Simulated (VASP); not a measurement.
# Be3N2 (Ia-3) in VASP: settings compared, part 3 of 4

VASP 6.6.1.

### Step 4. Electric field gradients, PBE

File INCAR:

```
PREC = Accurate
ENCUT = 520
EDIFF = 1E-8
ISMEAR = -1
SIGMA = 0.02
LREAL = Auto
LASPH = True
NELM = 80
ALGO = Fast
ISIF = 2
LWAVE = False
LCHARG = False
GGA = PE
LEFG = True
NBANDS = 90
```

File KPOINTS:

```
Automatic mesh
0
Gamma
  4 4 4
```

File POSCAR:

```
Be3N2
1.0
   -4.0725900000      4.0725900000      4.0725900000
    4.0725900000     -4.0725900000      4.0725900000
    4.0725900000      4.0725900000     -4.0725900000
Be N
24 16
Direct
    0.5223000000      0.7623000000      0.5330000000
    0.7293000000      0.9893000000      0.9670000000
    0.9777000000      0.5107000000      0.2400000000
    0.7707000000      0.7377000000      0.2600000000
    0.5330000000      0.5223000000      0.7623000000
    0.9670000000      0.7293000000      0.9893000000
    0.2400000000      0.9777000000      0.5107000000
    0.2600000000      0.7707000000      0.7377000000
    0.7623000000      0.5330000000      0.5223000000
    0.9893000000      0.9670000000      0.7293000000
    0.5107000000      0.2400000000      0.9777000000
    0.7377000000      0.2600000000      0.7707000000
    0.4777000000      0.2377000000      0.4670000000
    0.2707000000      0.0107000000      0.0330000000
    0.0223000000      0.4893000000      0.7600000000
    0.2293000000      0.2623000000      0.7400000000
    0.4670000000      0.4777000000      0.2377000000
    0.0330000000      0.2707000000      0.0107000000
    0.7600000000      0.0223000000      0.4893000000
    0.7400000000      0.2293000000      0.2623000000
    0.2377000000      0.4670000000      0.4777000000
    0.0107000000      0.0330000000      0.2707000000
    0.4893000000      0.7600000000      0.0223000000
    0.2623000000      0.7400000000      0.2293000000
    0.2500000000      0.2285000000      0.9785000000
    0.7500000000      0.2715000000      0.5215000000
    0.9785000000      0.2500000000      0.2285000000
    0.5215000000      0.7500000000      0.2715000000
    0.2285000000      0.9785000000      0.2500000000
    0.2715000000      0.5215000000      0.7500000000
    0.7500000000      0.7715000000      0.0215000000
    0.2500000000      0.7285000000      0.4785000000
    0.0215000000      0.7500000000      0.7715000000
    0.4785000000      0.2500000000      0.7285000000
    0.7715000000      0.0215000000      0.7500000000
    0.7285000000      0.4785000000      0.2500000000
    0.5000000000      0.5000000000      0.5000000000
    0.5000000000      0.0000000000      0.0000000000
    0.0000000000      0.5000000000      0.0000000000
    0.0000000000      0.0000000000      0.5000000000
```

Potentials or basis: VASP PAW PBE potentials, release 64 (Be, N).

Command:

```
> cat potpaw_PBE.64/Be/POTCAR potpaw_PBE.64/N/POTCAR > POTCAR
> mpirun -np 1 vasp_std > vasp.out
```

OUTCAR:

```text
PREC = Accurate
   ENCUT = 520
   EDIFF = 1E-8
   ISMEAR = -1
   LREAL = Auto
   LASPH = True
   NELM = 80
   ISIF = 2
   GGA = PE

 ion  position               nearest neighbor table
   1  0.522  0.762  0.533-  35 1.72  37 1.73  32 1.74  28 1.82  17 2.16  21 2.16  19 2.22  24 2.22

   2  0.729  0.989  0.967-  35 1.72  38 1.73  31 1.74  27 1.82  23 2.16  20 2.16  22 2.22  18 2.22

   3  0.978  0.511  0.240-  36 1.72  39 1.73  32 1.74  27 1.82  18 2.16  24 2.16  21 2.22  20 2.22
[... 45 lines left out ...]
  27  0.978  0.250  0.228-  21 1.72  22 1.72  18 1.74  20 1.74   2 1.82   3 1.82
  28  0.522  0.750  0.272-  23 1.72  24 1.72  17 1.74  19 1.74   1 1.82   4 1.82
  29  0.228  0.978  0.250-  14 1.72  13 1.72  22 1.74  24 1.74   6 1.82   7 1.82
  30  0.272  0.522  0.750-  15 1.72  16 1.72  21 1.74  23 1.74   5 1.82   8 1.82
[... 8 lines left out ...]
  39  0.000  0.500  0.000-   3 1.73   6 1.73  12 1.73  15 1.73  18 1.73  24 1.73
  40  0.000  0.000  0.500-   4 1.73   7 1.73  10 1.73  16 1.73  19 1.73  22 1.73

  LATTYP: Found a body centered cubic cell.
 ALAT       =     8.1451800000

  Lattice vectors:

 A1 = (  -4.0725900000,   4.0725900000,   4.0725900000)
 A2 = (   4.0725900000,  -4.0725900000,   4.0725900000)
 A3 = (   4.0725900000,   4.0725900000,  -4.0725900000)

Analysis of symmetry for initial positions (statically):
=====================================================================
 Subroutine PRICEL returns:
 Original cell was already a primitive cell.

 Routine SETGRP: Setting up the symmetry group for a
 body centered cubic supercell.

 Subroutine GETGRP returns: Found 24 space group operations
 (whereof  6 operations were pure point group operations)
 out of a pool of 48 trial point group operations.

The static configuration has the point symmetry S_6 .
 The point group associated with its full space group is T_h .

Analysis of symmetry for dynamics (positions and initial velocities):
=====================================================================
 Subroutine PRICEL returns:
 Original cell was already a primitive cell.

 Routine SETGRP: Setting up the symmetry group for a
 body centered cubic supercell.

 Subroutine GETGRP returns: Found 24 space group operations
 (whereof  6 operations were pure point group operations)
 out of a pool of 48 trial point group operations.

The dynamic configuration has the point symmetry S_6 .
 The point group associated with its full space group is T_h .

 Subroutine INISYM returns: Found 24 space group operations
 (whereof  6 operations are pure point group operations),
 and found     1 'primitive' translations

----------------------------------------------------------------------------------------

                                     Primitive cell

  volume of cell :     270.1917

  direct lattice vectors                    reciprocal lattice vectors
    -4.072590000  4.072590000  4.072590000     0.000000000  0.122771995  0.122771995
     4.072590000 -4.072590000  4.072590000     0.122771995  0.000000000  0.122771995
     4.072590000  4.072590000 -4.072590000     0.122771995  0.122771995  0.000000000

  length of vectors
     7.053932798  7.053932798  7.053932798     0.173625821  0.173625821  0.173625821

[... 177 lines left out ...]

 number of electron     128.0000009 magnetization

 Free energy of the ion-electron system (eV)
  ---------------------------------------------------
  ext. energy  EPLUGINS =         0.00000000
  ---------------------------------------------------
  free energy    TOTEN  =      -266.38346403 eV

  energy without entropy =     -266.38346403  energy(sigma->0) =     -266.38346403

 E-fermi :   6.4035     XC(G=0): -11.3933

 val. band max:        5.9112898180   @ k =   0.0000   0.0000   0.0000
 cond. band min:       9.0221963154   @ k =   0.0000   0.0000   0.0000
 fundamental gap:      3.1109064973
 Fermi energy:         6.4034652512

 k-point     1 :       0.0000    0.0000    0.0000
  band No.  band energies     occupation
      1     -10.5448      2.00000
      2      -8.9334      2.00000
      3      -8.9334      2.00000
      4      -8.9334      2.00000
      5      -8.6231      2.00000
      6      -8.6231      2.00000
[... 621 lines left out ...]
     75      13.5803      0.00000
     76      13.5803      0.00000
 [bands above 76 left out]

------------------------ aborting loop because EDIFF is reached ----------------------------------------

  FORCE on cell =-STRESS in cart. coord.  units (eV):
  Direction    XX          YY          ZZ          XY          YZ          ZX
  --------------------------------------------------------------------------------------
  -------------------------------------------------------------------------------------
  Total        1.6957414      1.6957414      1.6957414     -0.0000000      0.0000000      0.0000000
  in kB       10.0553717     10.0553717     10.0553717     -0.0000000      0.0000000      0.0000000
  external PRESSURE =      10.0553717 kB  Pullay stress =       0.0000000 kB

 VOLUME and BASIS-vectors are now :
 -----------------------------------------------------------------------------
  energy-cutoff  :      520.00
  volume of cell :      270.19
      direct lattice vectors                 reciprocal lattice vectors
    -4.072590000  4.072590000  4.072590000     0.000000000  0.122771995  0.122771995
     4.072590000 -4.072590000  4.072590000     0.122771995  0.000000000  0.122771995
     4.072590000  4.072590000 -4.072590000     0.122771995  0.122771995  0.000000000

 POSITION                                       TOTAL-FORCE (eV/Angst)
 -----------------------------------------------------------------------------------
      3.14811      1.19327      3.06096         0.296112     -0.310046      0.677888
      4.99707      2.87932      3.06096        -0.296112      0.310046      0.677888
     -0.92448      2.87932      5.08422         0.296112      0.310046     -0.677888
      0.92448      1.19327      5.08422        -0.296112     -0.310046     -0.677888
      3.06096      3.14811      1.19327         0.677888      0.296112     -0.310046
      3.06096      4.99707      2.87932         0.677888     -0.296112      0.310046
[... 32 lines left out ...]
      2.03629     -2.03629      2.03629        -0.000000     -0.000000      0.000000
      2.03629      2.03629     -2.03629        -0.000000     -0.000000      0.000000
 -----------------------------------------------------------------------------------
    total drift:                               -0.000000      0.000000     -0.000000

  FREE ENERGIE OF THE ION-ELECTRON SYSTEM (eV)
  ---------------------------------------------------
  free  energy   TOTEN  =      -266.3834640269 eV

  energy  without entropy=     -266.3834640269  energy(sigma->0) =     -266.38346403

 Electric field gradients (V/A^2)
---------------------------------------------------------------------
 ion       V_xx      V_yy      V_zz      V_xy      V_xz      V_yz
---------------------------------------------------------------------
   1       0.881    -0.036    -0.845     1.212    -2.475    -3.035
   2       0.881    -0.036    -0.845     1.211     2.475     3.035
   3       0.881    -0.036    -0.845    -1.211     2.475    -3.035
   4       0.881    -0.036    -0.845    -1.212    -2.475     3.035
   5      -0.845     0.881    -0.036    -2.475    -3.035     1.212
   6      -0.845     0.881    -0.036     2.475     3.035     1.211
[... 32 lines left out ...]
  39       0.000    -0.000    -0.000     5.687     5.687    -5.690
  40      -0.000     0.000    -0.000     5.687    -5.690     5.687
---------------------------------------------------------------------

 Electric field gradients after diagonalization (V/A^2)
 (convention: |V_zz| > |V_xx| > |V_yy|)
----------------------------------------------------------------------
 ion       V_xx      V_yy      V_zz     asymmetry (V_yy - V_xx)/ V_zz
----------------------------------------------------------------------
   1      -3.809    -0.677     4.486       0.698
   2      -3.809    -0.677     4.486       0.698
   3      -3.810    -0.677     4.487       0.698
   4      -3.809    -0.677     4.487       0.698
   5      -3.809    -0.677     4.486       0.698
   6      -3.809    -0.677     4.486       0.698
[... 32 lines left out ...]
  39       5.690     5.686   -11.375       0.000
  40       5.690     5.686   -11.375       0.000
----------------------------------------------------------------------

           NMR quadrupolar parameters

 Cq : quadrupolar parameter    Cq=e*Q*V_zz/h
 eta: asymmetry parameters     (V_yy - V_xx)/ V_zz
 Q  : nuclear electric quadrupole moment in mb (millibarn)
----------------------------------------------------------------------
 ion       Cq(MHz)       eta       Q (mb)
----------------------------------------------------------------------
   1       0.011       0.698       1.000
   2       0.011       0.698       1.000
   3       0.011       0.698       1.000
   4       0.011       0.698       1.000
   5       0.011       0.698       1.000
   6       0.011       0.698       1.000
[... 32 lines left out ...]
  39      -0.028       0.000       1.000
  40      -0.028       0.000       1.000
----------------------------------------------------------------------
```

It took 12 min on 1 thread of Intel Xeon Platinum 8488C (Sapphire Rapids), shared host; peak memory 0.45 GiB.

Results:

```
Free energy            : -266.3835 eV
Pressure               : 1.0 GPa
Largest force          : 0.802 eV/Å
Band gap on the k mesh : 3.11 eV, direct
```

Forces in eV/Å, atoms in the order of the input:
```
Be   0.296 -0.310  0.678
Be  -0.296  0.310  0.678
Be   0.296  0.310 -0.678
Be  -0.296 -0.310 -0.678
Be   0.678  0.296 -0.310
Be   0.678 -0.296  0.310
Be  -0.678  0.296  0.310
Be  -0.678 -0.296 -0.310
Be  -0.310  0.678  0.296
Be   0.310  0.678 -0.296
Be   0.310 -0.678  0.296
Be  -0.310 -0.678 -0.296
Be  -0.296  0.310 -0.678
Be   0.296 -0.310 -0.678
Be  -0.296 -0.310  0.678
Be   0.296  0.310  0.678
Be  -0.678 -0.296  0.310
Be  -0.678  0.296 -0.310
Be   0.678 -0.296 -0.310
Be   0.678  0.296  0.310
Be   0.310 -0.678 -0.296
Be  -0.310 -0.678  0.296
Be  -0.310  0.678 -0.296
Be   0.310  0.678  0.296
N    0.269  0.000  0.000
N   -0.269  0.000  0.000
N    0.000  0.269  0.000
N    0.000 -0.269  0.000
N    0.000  0.000  0.269
N    0.000  0.000 -0.269
N   -0.269  0.000  0.000
N    0.269  0.000  0.000
N    0.000 -0.269  0.000
N    0.000  0.269  0.000
N    0.000  0.000 -0.269
N    0.000  0.000  0.269
N    0.000  0.000  0.000
N    0.000  0.000  0.000
N    0.000  0.000  0.000
N    0.000  0.000  0.000
```

Electric field gradients, principal values (V/Å²):
```tsv
atom	Vxx	Vyy	Vzz
1 Be	-0.677	-3.809	4.486
2 Be	-0.677	-3.809	4.486
3 Be	-0.677	-3.810	4.487
4 Be	-0.677	-3.809	4.487
5 Be	-0.677	-3.809	4.486
6 Be	-0.677	-3.809	4.486
7 Be	-0.677	-3.810	4.487
8 Be	-0.677	-3.809	4.487
9 Be	-0.677	-3.809	4.486
10 Be	-0.677	-3.809	4.486
11 Be	-0.677	-3.810	4.487
12 Be	-0.677	-3.809	4.487
13 Be	-0.677	-3.809	4.486
14 Be	-0.677	-3.809	4.486
15 Be	-0.677	-3.810	4.487
16 Be	-0.677	-3.809	4.487
17 Be	-0.677	-3.809	4.486
18 Be	-0.677	-3.809	4.486
19 Be	-0.677	-3.810	4.487
20 Be	-0.677	-3.809	4.487
21 Be	-0.677	-3.809	4.486
22 Be	-0.677	-3.809	4.486
23 Be	-0.677	-3.810	4.487
24 Be	-0.677	-3.809	4.487
25 N	1.581	7.098	-8.678
26 N	1.581	7.099	-8.680
27 N	1.581	7.098	-8.678
28 N	1.581	7.099	-8.680
29 N	1.581	7.098	-8.678
30 N	1.581	7.099	-8.680
31 N	1.581	7.098	-8.678
32 N	1.581	7.099	-8.680
33 N	1.581	7.098	-8.678
34 N	1.581	7.099	-8.680
35 N	1.581	7.098	-8.678
36 N	1.581	7.099	-8.680
37 N	5.690	5.690	-11.380
38 N	5.686	5.690	-11.375
39 N	5.686	5.690	-11.375
40 N	5.686	5.690	-11.375
```

(Continued in part 4 of 4.)
